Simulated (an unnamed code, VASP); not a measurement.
# ZnSe (Stilleite): VASP beside the unnamed code

Aim: how closely do two programs agree when they are given the same cell, functional and k mesh? The cell is taken from a series of runs on this material, whose earlier steps may have relaxed, scaled, displaced or heated it; both programs get it as it stands.

Program: the unnamed code. Level of theory: plane waves, with VASP 6.6.1 beside it; PBE. Results are calculated unless marked as measured.

## Step 1: The structure

It takes space group Imm2 (No. 44, orthorhombic). The conventional cell has a = 4.054 Å, b = 4.135 Å, c = 5.667 Å, α = 90.00°, β = 90.00°, γ = 90.00°. Zn has 4 Se at 2.48 to 2.50 Å nearest. Nearest to Se lie 4 Zn at 2.48 to 2.50 Å. Farther neighbours and most contacts between anions are not listed.

Structure file:

```xyz
2
Lattice="0.0284 2.8953 2.8335 2.8953 0.0284 2.8335 2.9236 2.9236 0.0000" Properties=species:S:1:pos:R:3 pbc="T T T"
Zn    2.9236    2.9236    5.6584
Se    4.3855    4.3855    4.2590
```

## Step 2: VASP: zone-centre phonons, PBE

Second derivatives magnify differences that forces hide, and they need a tight electronic threshold.

Lines of VASP's logs that name or quote its potential files are left out.

INCAR

```
SYSTEM = ZnSe
PREC = Accurate
ENCUT = 500
EDIFF = 1E-08
NELM = 120
ISMEAR = 0
SIGMA = 0.01
LREAL = .FALSE.
ALGO = Normal
GGA = PE
NBANDS = 15
LORBIT = 11
LWAVE = .FALSE.
LCHARG = .FALSE.
ISIF = 2
IBRION = 8
LASPH = .TRUE.
GGA_COMPAT = .FALSE.
EFERMI = MIDGAP
KPAR = 2
```

POSCAR

```
ZnSe
1.0
    0.0283709993      2.8952697842      2.8335435545
    2.8952697842      0.0283709993      2.8335435545
    2.9236407834      2.9236407834     -0.0000000001
Zn Se
1 1
Direct
    0.9984684373      0.9984684373      0.0015315627
    0.7515315627      0.7515315627      0.7484684373
```

KPOINTS

```
Automatic mesh
0
Gamma
12 12 12
0 0 0
```

PAW data sets: Zn and Se (PBE family, release 64).

On the command line:

```sh
$ mpirun -np 2 vasp_std
```

Numbers of over 12 decimals in the logs are rounded to 6 here.

What it wrote:

```text
[banner, memory and clock lines left out]
running    2 mpi-ranks, on    1 nodes
 distrk:  each k-point on    1 cores,    2 groups
 distr:  one band on    1 cores,    1 groups

 POSCAR found type information on POSCAR ZnSe
 POSCAR found :  2 types and       2 ions
 LDA part: xc-table for (Slater+PW92), standard interpolation
 POSCAR, INCAR and KPOINTS ok, starting setup
 FFT: planning ... GRIDC
 FFT: planning ... GRID_SOFT
 FFT: planning ... GRID
 WAVECAR not read
 entering main loop
       N       E                     dE             d eps       ncg     rms          rms(c)
DAV:   1     0.859453587150E+02    0.85945E+02   -0.86509E+03  8408   0.132E+03
DAV:   2    -0.839277438037E+00   -0.86785E+02   -0.82060E+02  9352   0.254E+02
DAV:   3    -0.627452228094E+01   -0.54352E+01   -0.54132E+01 10213   0.630E+01
DAV:   4    -0.631996470896E+01   -0.45442E-01   -0.45437E-01 10031   0.628E+00
DAV:   5    -0.632019280464E+01   -0.22810E-03   -0.22809E-03 10703   0.400E-01    0.440E+00
DAV:   6    -0.604688402380E+01    0.27331E+00   -0.57144E-01 12529   0.245E+01    0.339E+00
DAV:   7    -0.602911503476E+01    0.17769E-01   -0.15677E-01  9548   0.364E+00    0.144E+00
DAV:   8    -0.602903020051E+01    0.84834E-04   -0.43880E-03 10274   0.622E-01    0.433E-01
DAV:   9    -0.602930669849E+01   -0.27650E-03   -0.10704E-03  9940   0.253E-01    0.687E-02
DAV:  10    -0.602940343572E+01   -0.96737E-04   -0.13970E-04 10480   0.939E-02    0.170E-02
DAV:  11    -0.602941121242E+01   -0.77767E-05   -0.27427E-05  9604   0.374E-02    0.526E-03
DAV:  12    -0.602941240612E+01   -0.11937E-05   -0.26453E-06 10899   0.103E-02    0.340E-03
DAV:  13    -0.602941248634E+01   -0.80219E-07   -0.59229E-07  9576   0.627E-03    0.672E-04
DAV:  14    -0.602941253796E+01   -0.51628E-07   -0.51702E-08 10780   0.322E-03    0.468E-04
DAV:  15    -0.602941253805E+01   -0.84583E-10   -0.81595E-09  7560   0.180E-03
   1 F= -.60294125E+01 E0= -.60294125E+01  d E =0.000000E+00
 Linear response reoptimize wavefunctions to high precision
DAV:   1    -0.602941254699E+01   -0.89449E-08   -0.92305E-10  7686   0.355E-04
DAV:   2    -0.602941254699E+01   -0.20464E-11   -0.12593E-10  5061   0.111E-04
 Linear response DOF=           4
 Linear response progress:
  Degree of freedom:   1/  4
       N       E                     dE             d eps       ncg     rms          rms(c)
RMM:   1    -0.211761564539E+00   -0.21176E+00   -0.18200E-02 36462   0.193E+00
RMM:   2    -0.210302570186E+00    0.14590E-02   -0.21698E-03 41485   0.332E-01    0.791E-02
RMM:   3    -0.209983902286E+00    0.31867E-03   -0.29061E-05 47114   0.424E-02    0.480E-02
RMM:   4    -0.209543829603E+00    0.44007E-03   -0.19623E-05 48124   0.308E-02    0.260E-03
RMM:   5    -0.209552067991E+00   -0.82384E-05   -0.44414E-07 50671   0.455E-03    0.752E-04
RMM:   6    -0.209547717221E+00    0.43508E-05   -0.74284E-08 51004   0.139E-03    0.410E-04
RMM:   7    -0.209546945823E+00    0.77140E-06   -0.12300E-08 48631   0.647E-04    0.441E-05
RMM:   8    -0.209546978276E+00   -0.32453E-07   -0.10161E-09 52395   0.109E-04    0.251E-05
RMM:   9    -0.209547097610E+00   -0.11933E-06    0.16780E-09 49903   0.623E-05    0.498E-06
RMM:  10    -0.209547097733E+00   -0.12296E-09   -0.14051E-10 49027   0.114E-05    0.319E-06
 first order change of Fermi-energy  -0.13974E-04
 force on displaced ion       1 direction 1 :  -4.930   0.160  -0.001
 Linear response progress:
  Degree of freedom:   2/  4
       N       E                     dE             d eps       ncg     rms          rms(c)
RMM:   1    -0.211584060744E+00   -0.21158E+00   -0.17213E-02 11792   0.193E+00
RMM:   2    -0.210218923405E+00    0.13651E-02   -0.20660E-03 13334   0.323E-01    0.779E-02
RMM:   3    -0.209896220176E+00    0.32270E-03   -0.27259E-05 15008   0.413E-02    0.474E-02
RMM:   4    -0.209451752420E+00    0.44447E-03   -0.20289E-05 15198   0.313E-02    0.266E-03
RMM:   5    -0.209457901534E+00   -0.61491E-05   -0.42334E-07 15978   0.450E-03    0.100E-03
RMM:   6    -0.209454578971E+00    0.33226E-05   -0.89023E-08 15951   0.190E-03    0.418E-04
RMM:   7    -0.209453373381E+00    0.12056E-05    0.75101E-12 15733   0.622E-04    0.105E-04
RMM:   8    -0.209453763351E+00   -0.38997E-06   -0.38824E-10 16387   0.182E-04    0.292E-05
RMM:   9    -0.209453886765E+00   -0.12341E-06    0.23601E-09 15983   0.741E-05    0.626E-06
RMM:  10    -0.209453887509E+00   -0.74446E-09    0.50179E-10 15767   0.137E-05    0.412E-06
 first order change of Fermi-energy   0.39918E-01
 force on displaced ion       1 direction 3 :  -0.000  -0.000  -4.930
 Linear response progress:
  Degree of freedom:   3/  4
       N       E                     dE             d eps       ncg     rms          rms(c)
RMM:   1    -0.825961488902E-01   -0.82596E-01    0.10662E-01 63583   0.165E+00
RMM:   2    -0.821315955366E-01    0.46455E-03   -0.29061E-03 40559   0.447E-01    0.109E-01
RMM:   3    -0.823656023238E-01   -0.23401E-03   -0.13315E-04 45779   0.896E-02    0.606E-02
RMM:   4    -0.827838107795E-01   -0.41821E-03   -0.42315E-05 46114   0.455E-02    0.760E-03
RMM:   5    -0.828030097337E-01   -0.19199E-04   -0.15359E-06 46352   0.860E-03    0.415E-03
RMM:   6    -0.827942155757E-01    0.87942E-05   -0.11216E-07 46069   0.244E-03    0.149E-03
RMM:   7    -0.827928249321E-01    0.13906E-05   -0.58068E-08 45167   0.103E-03    0.221E-04
RMM:   8    -0.827950684826E-01   -0.22436E-05   -0.50862E-09 47238   0.246E-04    0.553E-05
RMM:   9    -0.827949490422E-01    0.11944E-06   -0.26844E-09 45078   0.132E-04    0.902E-06
RMM:  10    -0.827948943922E-01    0.54650E-07    0.59806E-10 47736   0.209E-05    0.676E-06
RMM:  11    -0.827949225766E-01   -0.28184E-07   -0.20642E-10 44389   0.111E-05    0.210E-06
RMM:  12    -0.827949283834E-01   -0.58069E-08    0.19596E-10 33350   0.310E-06    0.214E-07
 first order change of Fermi-energy   0.94667E-04
 force on displaced ion       2 direction 1 :  -4.921   0.141  -0.001
 Linear response progress:
  Degree of freedom:   4/  4
       N       E                     dE             d eps       ncg     rms          rms(c)
RMM:   1    -0.825372020270E-01   -0.82537E-01    0.10443E-01 20086   0.164E+00
RMM:   2    -0.820506596010E-01    0.48654E-03   -0.29317E-03 13242   0.442E-01    0.107E-01
RMM:   3    -0.822727423429E-01   -0.22208E-03   -0.12440E-04 14640   0.880E-02    0.598E-02
RMM:   4    -0.826799692458E-01   -0.40723E-03   -0.38604E-05 14664   0.439E-02    0.744E-03
RMM:   5    -0.827012571361E-01   -0.21288E-04   -0.14432E-06 14847   0.795E-03    0.411E-03
RMM:   6    -0.826924674307E-01    0.87897E-05   -0.20030E-07 14652   0.237E-03    0.125E-03
RMM:   7    -0.826914294169E-01    0.10380E-05   -0.33819E-08 14411   0.909E-04    0.182E-04
RMM:   8    -0.826934120897E-01   -0.19827E-05   -0.65025E-09 14756   0.222E-04    0.549E-05
RMM:   9    -0.826934069009E-01    0.51888E-08   -0.39753E-09 14404   0.120E-04    0.119E-05
 first order change of Fermi-energy  -0.39322E-01
 force on displaced ion       2 direction 3 :  -0.000  -0.000  -4.887
 Linear response finished
```

OUTCAR, selected parts (step 2):

```text
ion  position               nearest neighbor table
   1  0.998  0.998  0.002-   2 2.48   2 2.48   2 2.50   2 2.50
   2  0.752  0.752  0.748-   1 2.48   1 2.48   1 2.50   1 2.50

  LATTYP: Found a body centered orthorhombic cell.
 ALAT       =     4.0544071436
 B/A-ratio  =     1.0197921178
 C/A-ratio  =     1.3977597485

 Subroutine GETGRP returns: Found  4 space group operations
 (whereof  4 operations were pure point group operations)

The static configuration has the point symmetry C_2v.

 Found    280 irreducible k-points:

   k-points           NKPTS =    280   k-points in BZ     NKDIM =    280   number of bands    NBANDS=     15

   dimension x,y,z NGX =    30 NGY =   30 NGZ =   30
   dimension x,y,z NGXF=    60 NGYF=   60 NGZF=   60

   ENCUT  =  500.0 eV  36.75 Ry    6.06 a.u.   7.39  7.39  7.54*2*pi/ulx,y,z

   NELECT =      18.0000    total number of electrons

 k-points in reciprocal lattice and weights: Automatic mesh
   0.00000000  0.00000000  0.00000000       0.001
   0.08333333  0.00000000  0.00000000       0.002
   0.16666667  0.00000000  0.00000000       0.002
   0.25000000  0.00000000 -0.00000000       0.002
   0.33333333  0.00000000  0.00000000       0.002
   0.41666667  0.00000000 -0.00000000       0.002
   0.50000000  0.00000000 -0.00000000       0.001
   0.08333333  0.08333333  0.00000000       0.001
   0.16666667  0.08333333  0.00000000       0.002
[...]
0.25000000  0.25000000  0.50000000       0.001
  -0.25000000  0.25000000  0.50000000       0.001

 average (electrostatic) potential at core
       1 -37.3564       2 -56.2429

  Total       -0.1517969     -0.1517969      0.0568655     -0.2115072      0.0000000      0.0000000
  in kB       -5.1200842     -5.1200842      1.9180639     -7.1341055      0.0000000      0.0000000
  external PRESSURE =      -2.7740348 kB  Pullay stress =       0.0000000 kB

  energy-cutoff  :      500.00
  volume of cell :       47.50
      direct lattice vectors                 reciprocal lattice vectors
     0.028370999  2.895269784  2.833543554    -0.174404483  0.174404483  0.176457496
     2.895269784  0.028370999  2.833543554     0.174404483 -0.174404483  0.176457496
     2.923640783  2.923640783 -0.000000000     0.171019642  0.171019642 -0.176457496

 POSITION                                       TOTAL-FORCE (eV/Angst)
 -----------------------------------------------------------------------------------
      2.92364      2.92364      5.65841        -0.000000     -0.000000     -0.000300
      4.38546      4.38546      4.25899         0.000000      0.000000      0.000300
 -----------------------------------------------------------------------------------
    total drift:                                0.000004      0.000004      0.001341

 Eigenvectors and eigenvalues of the dynamical matrix
 ----------------------------------------------------

   1 f  =    5.889882 THz    37.007220 2PiTHz  196.465318 cm-1    24.358584 meV
             X         Y         Z           dx          dy          dz
      2.923641  2.923641  5.658408    -0.523618    0.523618    0.000000
      4.385461  4.385461  4.258995     0.475209   -0.475209   -0.000000

   2 f  =    5.792608 THz    36.396031 2PiTHz  193.220613 cm-1    23.956292 meV
             X         Y         Z           dx          dy          dz
      2.923641  2.923641  5.658408     0.000000    0.000000    0.741078
      4.385461  4.385461  4.258995    -0.000000   -0.000000   -0.671419

   3 f  =    5.711549 THz    35.886719 2PiTHz  190.516759 cm-1    23.621057 meV
             X         Y         Z           dx          dy          dz
      2.923641  2.923641  5.658408     0.522749    0.522749   -0.000000
      4.385461  4.385461  4.258995    -0.476165   -0.476165    0.000000

   4 f/i=    0.002696 THz     0.016937 2PiTHz    0.089918 cm-1     0.011148 meV
             X         Y         Z           dx          dy          dz
      2.923641  2.923641  5.658408     0.476165    0.476165   -0.000000
      4.385461  4.385461  4.258995     0.522749    0.522749   -0.000000

   5 f/i=    0.007979 THz     0.050134 2PiTHz    0.266154 cm-1     0.032999 meV
             X         Y         Z           dx          dy          dz
      2.923641  2.923641  5.658408     0.475209   -0.475209   -0.000000
      4.385461  4.385461  4.258995     0.523618   -0.523618   -0.000000

   6 f/i=    0.012764 THz     0.080201 2PiTHz    0.425774 cm-1     0.052789 meV
             X         Y         Z           dx          dy          dz
      2.923641  2.923641  5.658408    -0.000000   -0.000000   -0.671419
      4.385461  4.385461  4.258995    -0.000000   -0.000000   -0.741078

 ELASTIC MODULI CONTR FROM IONIC RELAXATION (kBar)
 Direction    XX          YY          ZZ          XY          YZ          ZX
 --------------------------------------------------------------------------------
 XX          -0.7900     -0.7900     -0.8689      9.8328      0.0000     -0.0000
 YY          -0.7900     -0.7900     -0.8689      9.8328     -0.0000      0.0000
 ZZ          -0.8689     -0.8689     -0.9557     10.8147      0.0000      0.0000
 XY           9.8328      9.8328     10.8147   -122.3825      0.0000     -0.0000
 YZ           0.0000     -0.0000      0.0000      0.0000   -127.2837     12.1283
 ZX          -0.0000      0.0000      0.0000     -0.0000     12.1283   -120.7907
 --------------------------------------------------------------------------------
```

[end of part 1 of 2]

[Lines on the potential files, build, host, timing and source positions are cut from VASP's logs without a mark.]

[Logs are printed without paths, hosts, clocks, repeated set-up lines and the standing remarks that a program may print on its own settings, such as how far it seeks lower states.]

[Hosts, paths, dates, database ids (printed as entryN), source tags and the programs' standing remarks are cut or masked in the printed files.]

[VASP runs that did not converge can be left out without a line of their own.]
